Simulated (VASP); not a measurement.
# ZrBr3 (P4/mmm) in VASP: single point with PBE

Aim: the single point of ZrBr3 with PBE.

All numbers are computed with VASP 6.6.1; they aren't measurements. Logs are shortened: lines on timing, memory, paths and dates and some standing lists are left out, and cuts for length are marked.

## 1. The cell of the first run

It takes space group P4/mmm (No. 123, tetragonal). Conventional cell: a = 3.448 Å, b = 3.448 Å, c = 13.212 Å, α = 90.00°, β = 90.00°, γ = 90.00°. Zr (site symmetry 4/mmm) has 2 Br at 2.47 Å within 3.3 Å. Within 3.3 Å of Br (site symmetry 4mm) lie 1 Zr at 2.47 Å. Within 4.5 Å of Br (site symmetry 4/mmm) lie 6 Br at 3.45 to 4.14 Å.

The cell was generated, and may not be a known phase.

## 2. Single point, PBE, collinear spin

INCAR

```
SYSTEM = ZrBr3
PREC = Accurate
ENCUT = 500
EDIFF = 1E-6
ISMEAR = 0
SIGMA = 0.1
LREAL = .False.
LASPH = .True.
NELM = 200
ALGO = Normal
ISIF = 2
LWAVE = .False.
LCHARG = .True.
ISPIN = 2
MAGMOM = 1 0 0 0
LORBIT = 11
LMAXMIX = 4
GGA = PE
LELF = .True.
LVHAR = .True.
NBANDS = 28
GGA_COMPAT = .False.
```

KPOINTS

```
regular mesh
0
Gamma
  6 6 2
  0 0 0
```

POSCAR

```
ZrBr3
1.0
    3.4479594577      0.0000000000      0.0000000000
    0.0000000000      3.4479594577      0.0000000000
    0.0000000000      0.0000000000     13.2119261186
Zr Br
1 3
Direct
    0.0000000000      0.0000000000      0.0000000000
    0.0000000000      0.0000000000      0.1869310233
    0.0000000000      0.0000000000      0.5000000000
    0.0000000000      0.0000000000      0.8130689767
```

Potentials or basis: VASP PAW PBE potentials, release 64 (Zr_sv, Br).

On the command line:

```bash
cat potpaw_PBE.64/Zr_sv/POTCAR potpaw_PBE.64/Br/POTCAR > POTCAR
mpirun -np 1 vasp_std > vasp.out
```

OUTCAR:

```text
SYSTEM = ZrBr3
   PREC = Accurate
   ENCUT = 500
   EDIFF = 1E-6
   ISMEAR = 0
   LREAL = .False.
   LASPH = .True.
   NELM = 200
   ISIF = 2
   ISPIN = 2
   LORBIT = 11
   GGA = PE

 ion  position               nearest neighbor table
   1  0.000  0.000  0.000-   2 2.47   4 2.47
   2  0.000  0.000  0.187-   1 2.47
   3  0.000  0.000  0.500-
   4  0.000  0.000  0.813-   1 2.47

  LATTYP: Found a simple tetragonal cell.
 ALAT       =     3.4479594577
 C/A-ratio  =     3.8318101708

  Lattice vectors:

 A1 = (   3.4479594577,   0.0000000000,   0.0000000000)
 A2 = (   0.0000000000,   3.4479594577,   0.0000000000)
 A3 = (   0.0000000000,   0.0000000000,  13.2119261186)

Analysis of symmetry for initial positions (statically):
=====================================================================
 Subroutine PRICEL returns:
 Original cell was already a primitive cell.

 Routine SETGRP: Setting up the symmetry group for a
 simple tetragonal supercell.

 Subroutine GETGRP returns: Found 16 space group operations
 (whereof 16 operations were pure point group operations)
 out of a pool of 16 trial point group operations.

The static configuration has the point symmetry D_4h.

Analysis of symmetry for dynamics (positions and initial velocities):
=====================================================================
 Subroutine PRICEL returns:
 Original cell was already a primitive cell.

 Routine SETGRP: Setting up the symmetry group for a
 simple tetragonal supercell.

 Subroutine GETGRP returns: Found 16 space group operations
 (whereof 16 operations were pure point group operations)
 out of a pool of 16 trial point group operations.

The dynamic configuration has the point symmetry D_4h.

Analysis of structural, dynamic, and magnetic symmetry:
=====================================================================
 Subroutine PRICEL returns:
 Original cell was already a primitive cell.

 Routine SETGRP: Setting up the symmetry group for a
 simple tetragonal supercell.

 Subroutine GETGRP returns: Found 16 space group operations
 (whereof 16 operations were pure point group operations)
 out of a pool of 16 trial point group operations.

The overall configuration has the point symmetry D_4h.

 Subroutine INISYM returns: Found 16 space group operations
 (whereof 16 operations are pure point group operations),
[... 119 lines left out ...]
   LORBIT       =     11    0 simple, 1 ext, 2 COOP (PROOUT), +10 PAW based schemes
   GGA     = PE    functional components
   LHFCALC =     F    Hartree Fock is set to
   AEXX    =    0.0000 exact exchange contribution
   IVDW    =     0    specifies the selected vdW correction
   LEPSILON=     F    determine dielectric tensor
   LRPA    =     F    only Hartree local field effects (RPA)
 spin polarized calculation
 Gauss-broadening in eV      SIGMA  =   0.10
  energy-cutoff  :      500.00
  volume of cell :      157.07
 maximum number of plane-waves:      4026
 NGX is ok and might be reduce to    28
   NGX = 13   NGY = 13   NGZ = 49

 number of electron      33.0000004 magnetization       0.2482379

 Free energy of the ion-electron system (eV)
  ---------------------------------------------------
  ext. energy  EPLUGINS =         0.00000000
  ---------------------------------------------------
  free energy    TOTEN  =       -14.24704967 eV

  energy without entropy =      -14.22722006  energy(sigma->0) =      -14.23713487

 E-fermi :  -0.1329     XC(G=0):  -7.4343

 val. band max:       -0.1505553451   @ k =   0.5000   0.1667   0.5000
 cond. band min:      -0.1290481929   @ k =   0.3333   0.1667   0.5000
 fundamental gap:      0.0215071522
 Fermi energy:        -0.1328612279

 spin component 1

 k-point     1 :       0.0000    0.0000    0.0000
  band No.  band energies     occupation
      1     -49.5138      1.00000
      2     -27.5276      1.00000
      3     -27.4518      1.00000
      4     -27.4518      1.00000
      5     -14.7028      1.00000
      6     -14.3773      1.00000
[... 609 lines left out ...]
     27       9.4880      0.00000
     28       9.4880      0.00000
 Fermi energy:        -0.1328612279

 spin component 2

 k-point     1 :       0.0000    0.0000    0.0000
  band No.  band energies     occupation
      1     -49.3581      1.00000
      2     -27.4320      1.00000
      3     -27.2311      1.00000
      4     -27.2311      1.00000
      5     -14.6881      1.00000
      6     -14.3625      1.00000
[... 609 lines left out ...]
     27       9.5011      0.00000
     28       9.5011      0.00000

------------------------ aborting loop because EDIFF is reached ----------------------------------------

  FORCE on cell =-STRESS in cart. coord.  units (eV):
  Direction    XX          YY          ZZ          XY          YZ          ZX
  --------------------------------------------------------------------------------------
  -------------------------------------------------------------------------------------
  Total        0.1721988      0.1721988      0.0472137      0.0000000      0.0000000      0.0000000
  in kB        1.7565089      1.7565089      0.4816019      0.0000000      0.0000000      0.0000000
  external PRESSURE =       1.3315399 kB  Pullay stress =       0.0000000 kB

 VOLUME and BASIS-vectors are now :
 -----------------------------------------------------------------------------
  energy-cutoff  :      500.00
  volume of cell :      157.07
      direct lattice vectors                 reciprocal lattice vectors
     3.447959458  0.000000000  0.000000000     0.290026612  0.000000000  0.000000000
     0.000000000  3.447959458  0.000000000     0.000000000  0.290026612  0.000000000
     0.000000000  0.000000000 13.211926119     0.000000000  0.000000000  0.075689191

 POSITION                                       TOTAL-FORCE (eV/Angst)
 -----------------------------------------------------------------------------------
      0.00000      0.00000      0.00000         0.000000     -0.000000     -0.000000
      0.00000      0.00000      2.46972         0.000000      0.000000     -0.008947
      0.00000      0.00000      6.60596         0.000000     -0.000000     -0.000000
      0.00000      0.00000     10.74221         0.000000     -0.000000      0.008947
 -----------------------------------------------------------------------------------
    total drift:                               -0.000000      0.000000      0.000000

  FREE ENERGIE OF THE ION-ELECTRON SYSTEM (eV)
  ---------------------------------------------------
  free  energy   TOTEN  =       -14.2470496694 eV

  energy  without entropy=      -14.2272200644  energy(sigma->0) =      -14.23713487

 total charge

# of ion       s       p       d       tot
------------------------------------------
    1        2.201   5.963   1.528   9.692
    2        1.626   3.234   0.020   4.880
    3        1.634   3.022   0.004   4.660
    4        1.626   3.234   0.020   4.880
--------------------------------------------------
tot          7.085  15.454   1.573  24.112

 magnetization (x)

# of ion       s       p       d       tot
------------------------------------------
    1        0.017   0.004   0.238   0.259
    2        0.001   0.013   0.000   0.014
    3       -0.007  -0.162  -0.000  -0.169
    4        0.001   0.013   0.000   0.014
--------------------------------------------------
tot          0.012  -0.132   0.238   0.117
```

stdout:

```text
POSCAR found type information on POSCAR ZrBr
 POSCAR found :  2 types and       4 ions
 scaLAPACK will be used
 LDA part: xc-table for (Slater+PW92), standard interpolation
 POSCAR, INCAR and KPOINTS ok, starting setup
 FFT: planning ... GRIDC
 FFT: planning ... GRID_SOFT
 FFT: planning ... GRID
 WAVECAR not read
 entering main loop
```

Run time: 3.9 min. Hardware: 1 thread of Intel Xeon Platinum 8259CL at 2.50GHz (Skylake/Cascade Lake), shared host; peak memory 0.37 GiB.

What came out:

* Free energy: -14.2470 eV
* Pressure: 0.1 GPa
* Largest force: 0.009 eV/Å
* Net moment: 0.25 μB per cell
* Site moments: Zr +0.26; Br +0.01, -0.17 (each value once) μB
* Valence electrons inside the program's atomic spheres: Zr 9.69; Br 4.88, 4.66 (each value once)

Forces on the atoms (eV/Å):
```
Zr   0.000  0.000  0.000
Br   0.000  0.000 -0.009
Br   0.000  0.000  0.000
Br   0.000  0.000  0.009
```

Stress tensor (GPa, compression positive):
```
0.18 0.00 0.00
0.00 0.18 0.00
0.00 0.00 0.05
```

Caveat: a moment this small can come from the mesh or the smearing; this functional lacks dispersion, which binds layers or chains, so the pressure and a relaxed spacing across them are unreliable.
